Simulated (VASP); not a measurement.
# LuP (Fm-3m) in VASP: single point with r2SCAN

Aim: the single point of LuP with r2SCAN.

Program: VASP 6.6.1. These are calculated values, not measurements. Logs are shortened: lines on timing, memory, paths and dates and some standing lists are left out, and cuts for length are marked.

### 1 The structure

It takes space group Fm-3m (No. 225, cubic). Conventional cell: a = 5.519 Å, b = 5.519 Å, c = 5.519 Å, α = 90.00°, β = 90.00°, γ = 90.00°. Lu (site symmetry m-3m) is surrounded by 6 P at 2.76 Å. P (site symmetry m-3m) has 6 Lu at 2.76 Å as nearest neighbours.

The cell comes from a database or a generator and needn't be the stable form of this composition.

### 2 Single point, r2SCAN

The input, POSCAR:

```
LuP
1.0
    0.0000000000      2.7596432514      2.7596432514
    2.7596432514      0.0000000000      2.7596432514
    2.7596432514      2.7596432514      0.0000000000
Lu P
1 1
Direct
    0.0000000000      0.0000000000      0.0000000000
    0.5000000000      0.5000000000      0.5000000000
```

The input, INCAR.step1:

```
SYSTEM = LuP
PREC = Accurate ; ENCUT = 520
ISMEAR = 0 ; SIGMA = 0.1
LREAL = .False. ; LASPH = .True.
NELM = 100 ; NBANDS = 22
GGA = PE ; ALGO = Normal
EDIFF = 1E-4 ; LWAVE = .True.
LCHARG = .False.
```

The input, INCAR.step2:

```
SYSTEM = LuP
PREC = Accurate ; ENCUT = 520
EDIFF = 1E-6 ; ISMEAR = 0
SIGMA = 0.1 ; LREAL = .False.
LASPH = .True. ; NELM = 100
ALGO = Normal ; ISIF = 2
LWAVE = .False. ; LCHARG = .True.
METAGGA = R2SCAN ; LMIXTAU = .True.
LELF = .True. ; LVHAR = .True.
NBANDS = 22 ; ISTART = 1
```

The input, KPOINTS:

```
regular mesh
0
Gamma
  14 14 14
  0 0 0
```

Potentials or basis: VASP PAW PBE potentials, release 64 (Lu, P).

Run with:

```sh
$ cat potpaw_PBE.64/Lu/POTCAR potpaw_PBE.64/P/POTCAR > POTCAR
$ cp INCAR.step1 INCAR
$ mpirun -np 1 vasp_std > vasp.out
$ cp INCAR.step2 INCAR
$ mpirun -np 1 vasp_std > vasp.out
```

OUTCAR:

```text
SYSTEM = LuP
   PREC = Accurate
   ENCUT = 520
   EDIFF = 1E-6
   ISMEAR = 0
   LREAL = .False.
   LASPH = .True.
   NELM = 100
   ISIF = 2
   METAGGA = R2SCAN
   ISTART = 1

 ion  position               nearest neighbor table
   1  0.000  0.000  0.000-   2 2.76   2 2.76   2 2.76   2 2.76   2 2.76   2 2.76
   2  0.500  0.500  0.500-   1 2.76   1 2.76   1 2.76   1 2.76   1 2.76   1 2.76

  LATTYP: Found a face centered cubic cell.
 ALAT       =     5.5192865028

  Lattice vectors:

 A1 = (   0.0000000000,   2.7596432514,   2.7596432514)
 A2 = (   2.7596432514,   0.0000000000,   2.7596432514)
 A3 = (   2.7596432514,   2.7596432514,   0.0000000000)

Analysis of symmetry for initial positions (statically):
=====================================================================
 Subroutine PRICEL returns:
 Original cell was already a primitive cell.

 Routine SETGRP: Setting up the symmetry group for a
 face centered cubic supercell.

 Subroutine GETGRP returns: Found 48 space group operations
 (whereof 48 operations were pure point group operations)
 out of a pool of 48 trial point group operations.

The static configuration has the point symmetry O_h .

Analysis of symmetry for dynamics (positions and initial velocities):
=====================================================================
 Subroutine PRICEL returns:
 Original cell was already a primitive cell.

 Routine SETGRP: Setting up the symmetry group for a
 face centered cubic supercell.

 Subroutine GETGRP returns: Found 48 space group operations
 (whereof 48 operations were pure point group operations)
 out of a pool of 48 trial point group operations.

The dynamic configuration has the point symmetry O_h .

 Subroutine INISYM returns: Found 48 space group operations
 (whereof 48 operations are pure point group operations),
 and found     1 'primitive' translations

----------------------------------------------------------------------------------------

                                     Primitive cell

  volume of cell :      42.0328

  direct lattice vectors                    reciprocal lattice vectors
     0.000000000  2.759643251  2.759643251    -0.181182839  0.181182839  0.181182839
     2.759643251  0.000000000  2.759643251     0.181182839 -0.181182839  0.181182839
     2.759643251  2.759643251  0.000000000     0.181182839  0.181182839 -0.181182839

  length of vectors
     3.902724913  3.902724913  3.902724913     0.313817883  0.313817883  0.313817883

  position of ions in fractional coordinates (direct lattice)
     0.000000000  0.000000000  0.000000000
     0.500000000  0.500000000  0.500000000

  ion indices of the primitive-cell ions
   primitive index   ion index
                 1           1
                 2           2

----------------------------------------------------------------------------------------

 KPOINTS: regular mesh

Automatic generation of k-mesh.
 Grid dimensions read from file:
 generate k-points for:   14   14   14

 Generating k-lattice:

  Cartesian coordinates                     Fractional coordinates (reciprocal lattice)
    -0.012941631  0.012941631  0.012941631     0.071428571  0.000000000  0.000000000
     0.012941631 -0.012941631  0.012941631     0.000000000  0.071428571  0.000000000
     0.012941631  0.012941631 -0.012941631     0.000000000  0.000000000  0.071428571

  Length of vectors
     0.022415563  0.022415563  0.022415563

  Shift w.r.t. Gamma in fractional coordinates (k-lattice)
     0.000000000  0.000000000  0.000000000

 Subroutine IBZKPT returns following result:
 ===========================================

 Found    104 irreducible k-points:

 Following reciprocal coordinates:
            Coordinates               Weight
  0.000000  0.000000  0.000000      1.000000
  0.071429  0.000000  0.000000      8.000000
  0.142857  0.000000  0.000000      8.000000
  0.214286  0.000000  0.000000      8.000000
  0.285714  0.000000  0.000000      8.000000
  0.357143  0.000000  0.000000      8.000000
[... 16 lines left out ...]
  0.214286  0.142857  0.000000     24.000000
  0.285714  0.142857  0.000000     24.000000
 [... further k-points ...]
   k-points           NKPTS =    104   k-points in BZ     NKDIM =    104   number of bands    NBANDS=     22
   number of dos      NEDOS =    301   number of ions     NIONS =      2
   total plane-waves  NPLWV =  27000
   dimension x,y,z NGX =    30 NGY =   30 NGZ =   30
   dimension x,y,z NGXF=    60 NGYF=   60 NGZF=   60
   ions per type =               1   1
   NGX,Y,Z   is equivalent  to a cutoff of  12.78, 12.78, 12.78 a.u.
   NGXF,Y,Z  is equivalent  to a cutoff of  25.56, 25.56, 25.56 a.u.
 SYSTEM =  LuP
   PREC   = accura    normal or accurate (medium, high low for compatibility)
   ISTART =      1    job   : 0-new  1-cont  2-samecut
   ICHARG =      0    charge: 1-file 2-atom 10-const
   ISPIN  =      1    spin polarized calculation?
   LNONCOLLINEAR =      F non collinear calculations
   LSORBIT =      F    spin-orbit coupling
   LASPH  =      T    aspherical Exc in radial PAW
   ENCUT  =  520.0 eV  38.22 Ry    6.18 a.u.   7.26  7.26  7.26*2*pi/ulx,y,z
   NELM   =    100;   NELMIN=  2; NELMDL=  0     # of ELM steps
   EDIFF  = 0.1E-05   stopping-criterion for ELM
   LREAL  =      F    real-space projection
   EDIFFG = 0.1E-04   stopping-criterion for IOM
   NSW    =      0    number of steps for IOM
   IBRION =     -1    ionic relax: 0-MD 1-quasi-New 2-CG
   NFREE  =      0    steps in history (QN), initial steepest desc. (CG)
   ISIF   =      2    stress and relaxation
   ISYM   =      2    0-nonsym 1-usesym 2-fastsym
   POTIM  = 0.5000    time-step for ionic-motion
   TEBEG  =    0.0;   TEEND  =   0.0 temperature during run
   PSTRESS=    0.0 pullay stress
   NELECT =      30.0000    total number of electrons
   NUPDOWN=      -1.0000    fix difference up-down
   EMIN   =  10.00;   EMAX   =-10.00  energy-range for DOS
   EFERMI =   0.00;   METHOD = LEGACY
   ISMEAR =     0;   SIGMA  =   0.10  broadening in eV -4-tet -1-fermi 0-gaus
   EFERMI_NEDOS =   21; number of points for ismear=-14 and -15
   IALGO  =     38    algorithm
   IMIX   =      4    mixing-type and parameters
     AMIX     =   0.40;   BMIX     =  1.00
     AMIX_MAG =   1.60;   BMIX_MAG =  1.00
  volume/ion in A,a.u.               =      21.02       141.83
  Fermi-wavevector in a.u.,A,eV,Ry     =   1.463027  2.764720 29.122559  2.140448
  Thomas-Fermi vector in A             =   2.579170
   LORBIT       =      0    0 simple, 1 ext, 2 COOP (PROOUT), +10 PAW based schemes
   METAGGA = R2SCAN    functional components
   LHFCALC =     F    Hartree Fock is set to
   AEXX    =    0.0000 exact exchange contribution
   IVDW    =     0    specifies the selected vdW correction
   LEPSILON=     F    determine dielectric tensor
   LRPA    =     F    only Hartree local field effects (RPA)
 non-spin polarized calculation
 Gauss-broadening in eV      SIGMA  =   0.10
  energy-cutoff  :      520.00
  volume of cell :       42.03
 maximum number of plane-waves:      1158
 NGX is ok and might be reduce to    30
   NGX = 15   NGY = 15   NGZ = 15

 number of electron      29.9999996 magnetization

 Free energy of the ion-electron system (eV)
  ---------------------------------------------------
  ext. energy  EPLUGINS =         0.00000000
  ---------------------------------------------------
  free energy    TOTEN  =       -50.62752989 eV

  energy without entropy =      -50.62660646  energy(sigma->0) =      -50.62706818

 E-fermi :   4.1948     XC(G=0): -11.6733

 val. band max:        4.0623089499   @ k =   0.3571   0.3571   0.0000
 cond. band min:       4.1952174360   @ k =   0.5000   0.4286   0.0000
 fundamental gap:      0.1329084861
 Fermi energy:         4.1947814857

 k-point     1 :       0.0000    0.0000    0.0000
  band No.  band energies     occupation
      1     -53.3085      2.00000
      2     -23.2723      2.00000
      3     -23.2722      2.00000
      4     -23.2722      2.00000
      5      -7.5050      2.00000
      6      -0.6301      2.00000
[... 14 lines left out ...]
     21       9.2516      0.00000
     22      13.5935      0.00000

 k-point     2 :       0.0714    0.0000    0.0000
  band No.  band energies     occupation
      1     -53.3083      2.00000
      2     -23.2818      2.00000
      3     -23.2733      2.00000
      4     -23.2732      2.00000
      5      -7.4306      2.00000
      6      -0.6325      2.00000
[... 14 lines left out ...]
     21       9.5970      0.00000
     22      13.8353      0.00000

 k-point     3 :       0.1429    0.0000    0.0000
  band No.  band energies     occupation
      1     -53.3074      2.00000
      2     -23.3083      2.00000
      3     -23.2760      2.00000
      4     -23.2759      2.00000
      5      -7.2138      2.00000
      6      -0.6400      2.00000
[... 14 lines left out ...]
     21      10.4584      0.00000
     22      14.4565      0.00000

 k-point     4 :       0.2143    0.0000    0.0000
  band No.  band energies     occupation
      1     -53.3063      2.00000
      2     -23.3463      2.00000
      3     -23.2799      2.00000
      4     -23.2798      2.00000
      5      -6.8738      2.00000
      6      -0.6529      2.00000
[... 14 lines left out ...]
     21      11.4400      0.00000
     22      14.7600      0.00000

 k-point     5 :       0.2857    0.0000    0.0000
  band No.  band energies     occupation
      1     -53.3050      2.00000
      2     -23.3879      2.00000
      3     -23.2842      2.00000
      4     -23.2841      2.00000
      5      -6.4462      2.00000
      6      -0.6750      2.00000
[... 417 lines left out ...]
 k-point    22 :       0.1429    0.1429    0.0000
  band No.  band energies     occupation
      1     -53.3071      2.00000
      2     -23.3057      2.00000
      3     -23.2842      2.00000
      4     -23.2841      2.00000
      5      -7.1364      2.00000
      6      -0.6282      2.00000
[... 14 lines left out ...]
     21      11.3214      0.00000
     22      14.7717      0.00000

 k-point    23 :       0.2143    0.1429    0.0000
  band No.  band energies     occupation
      1     -53.3062      2.00000
      2     -23.3298      2.00000
      3     -23.2899      2.00000
      4     -23.2878      2.00000
      5      -6.9095      2.00000
      6      -0.6328      2.00000
[... 14 lines left out ...]
     21      12.3092      0.00000
     22      15.2582      0.00000

 k-point    24 :       0.2857    0.1429    0.0000
  band No.  band energies     occupation
      1     -53.3051      2.00000
      2     -23.3635      2.00000
      3     -23.2952      2.00000
      4     -23.2920      2.00000
      5      -6.5854      2.00000
      6      -0.6432      2.00000
[... 14 lines left out ...]
     21      12.7523      0.00000
     22      14.7056      0.00000

 [... further k-points ...]

------------------------ aborting loop because EDIFF is reached ----------------------------------------

  FORCE on cell =-STRESS in cart. coord.  units (eV):
  Direction    XX          YY          ZZ          XY          YZ          ZX
  --------------------------------------------------------------------------------------
  -------------------------------------------------------------------------------------
  Total        0.1211156      0.1211156      0.1211156     -0.0000000      0.0000000      0.0000000
  in kB        4.6165951      4.6165951      4.6165951     -0.0000000      0.0000000      0.0000000
  external PRESSURE =       4.6165951 kB  Pullay stress =       0.0000000 kB

 VOLUME and BASIS-vectors are now :
 -----------------------------------------------------------------------------
  energy-cutoff  :      520.00
  volume of cell :       42.03
      direct lattice vectors                 reciprocal lattice vectors
     0.000000000  2.759643251  2.759643251    -0.181182839  0.181182839  0.181182839
     2.759643251  0.000000000  2.759643251     0.181182839 -0.181182839  0.181182839
     2.759643251  2.759643251  0.000000000     0.181182839  0.181182839 -0.181182839

 POSITION                                       TOTAL-FORCE (eV/Angst)
 -----------------------------------------------------------------------------------
      0.00000      0.00000      0.00000         0.000000     -0.000000     -0.000000
      2.75964      2.75964      2.75964        -0.000000      0.000000      0.000000
 -----------------------------------------------------------------------------------
    total drift:                               -0.000000      0.000000      0.000000

  FREE ENERGIE OF THE ION-ELECTRON SYSTEM (eV)
  ---------------------------------------------------
  free  energy   TOTEN  =       -50.6275298910 eV

  energy  without entropy=      -50.6266064626  energy(sigma->0) =      -50.62706818
```

Wall time 9.1 min (1 thread of Intel Xeon Platinum 8375C at 2.90GHz (Ice Lake), shared host); peak memory 0.25 GiB.

Results:

```
Free energy            : -50.6275 eV
Pressure               : 0.5 GPa
Band gap on the k mesh : none (metal or under the smearing width)
```

Levels at points of the mesh, in eV from the Fermi level:
| k point | band 12 | band 13 | band 14 | band 15 | band 16 | band 17 | band 18 | band 19 |
| --- | --- | --- | --- | --- | --- | --- | --- | --- |
| (0.00, 0.00, 0.00) | -4.71 | 0.42 | 0.42 | 0.42 | 1.77 | 1.77 | 1.77 | 2.54 |
| (0.50, 0.00, 0.00) | -4.71 | -4.70 | -2.37 | -2.37 | 4.36 | 5.05 | 5.05 | 5.18 |
| (0.50, 0.50, 0.00) | -4.72 | -3.42 | -1.00 | -1.00 | -0.45 | 3.74 | 3.85 | 6.04 |

Caveat: the PAW data sets were made with another functional, which shifts forces and pressure a little. Spin-orbit coupling is left out, which matters for the levels of Lu.
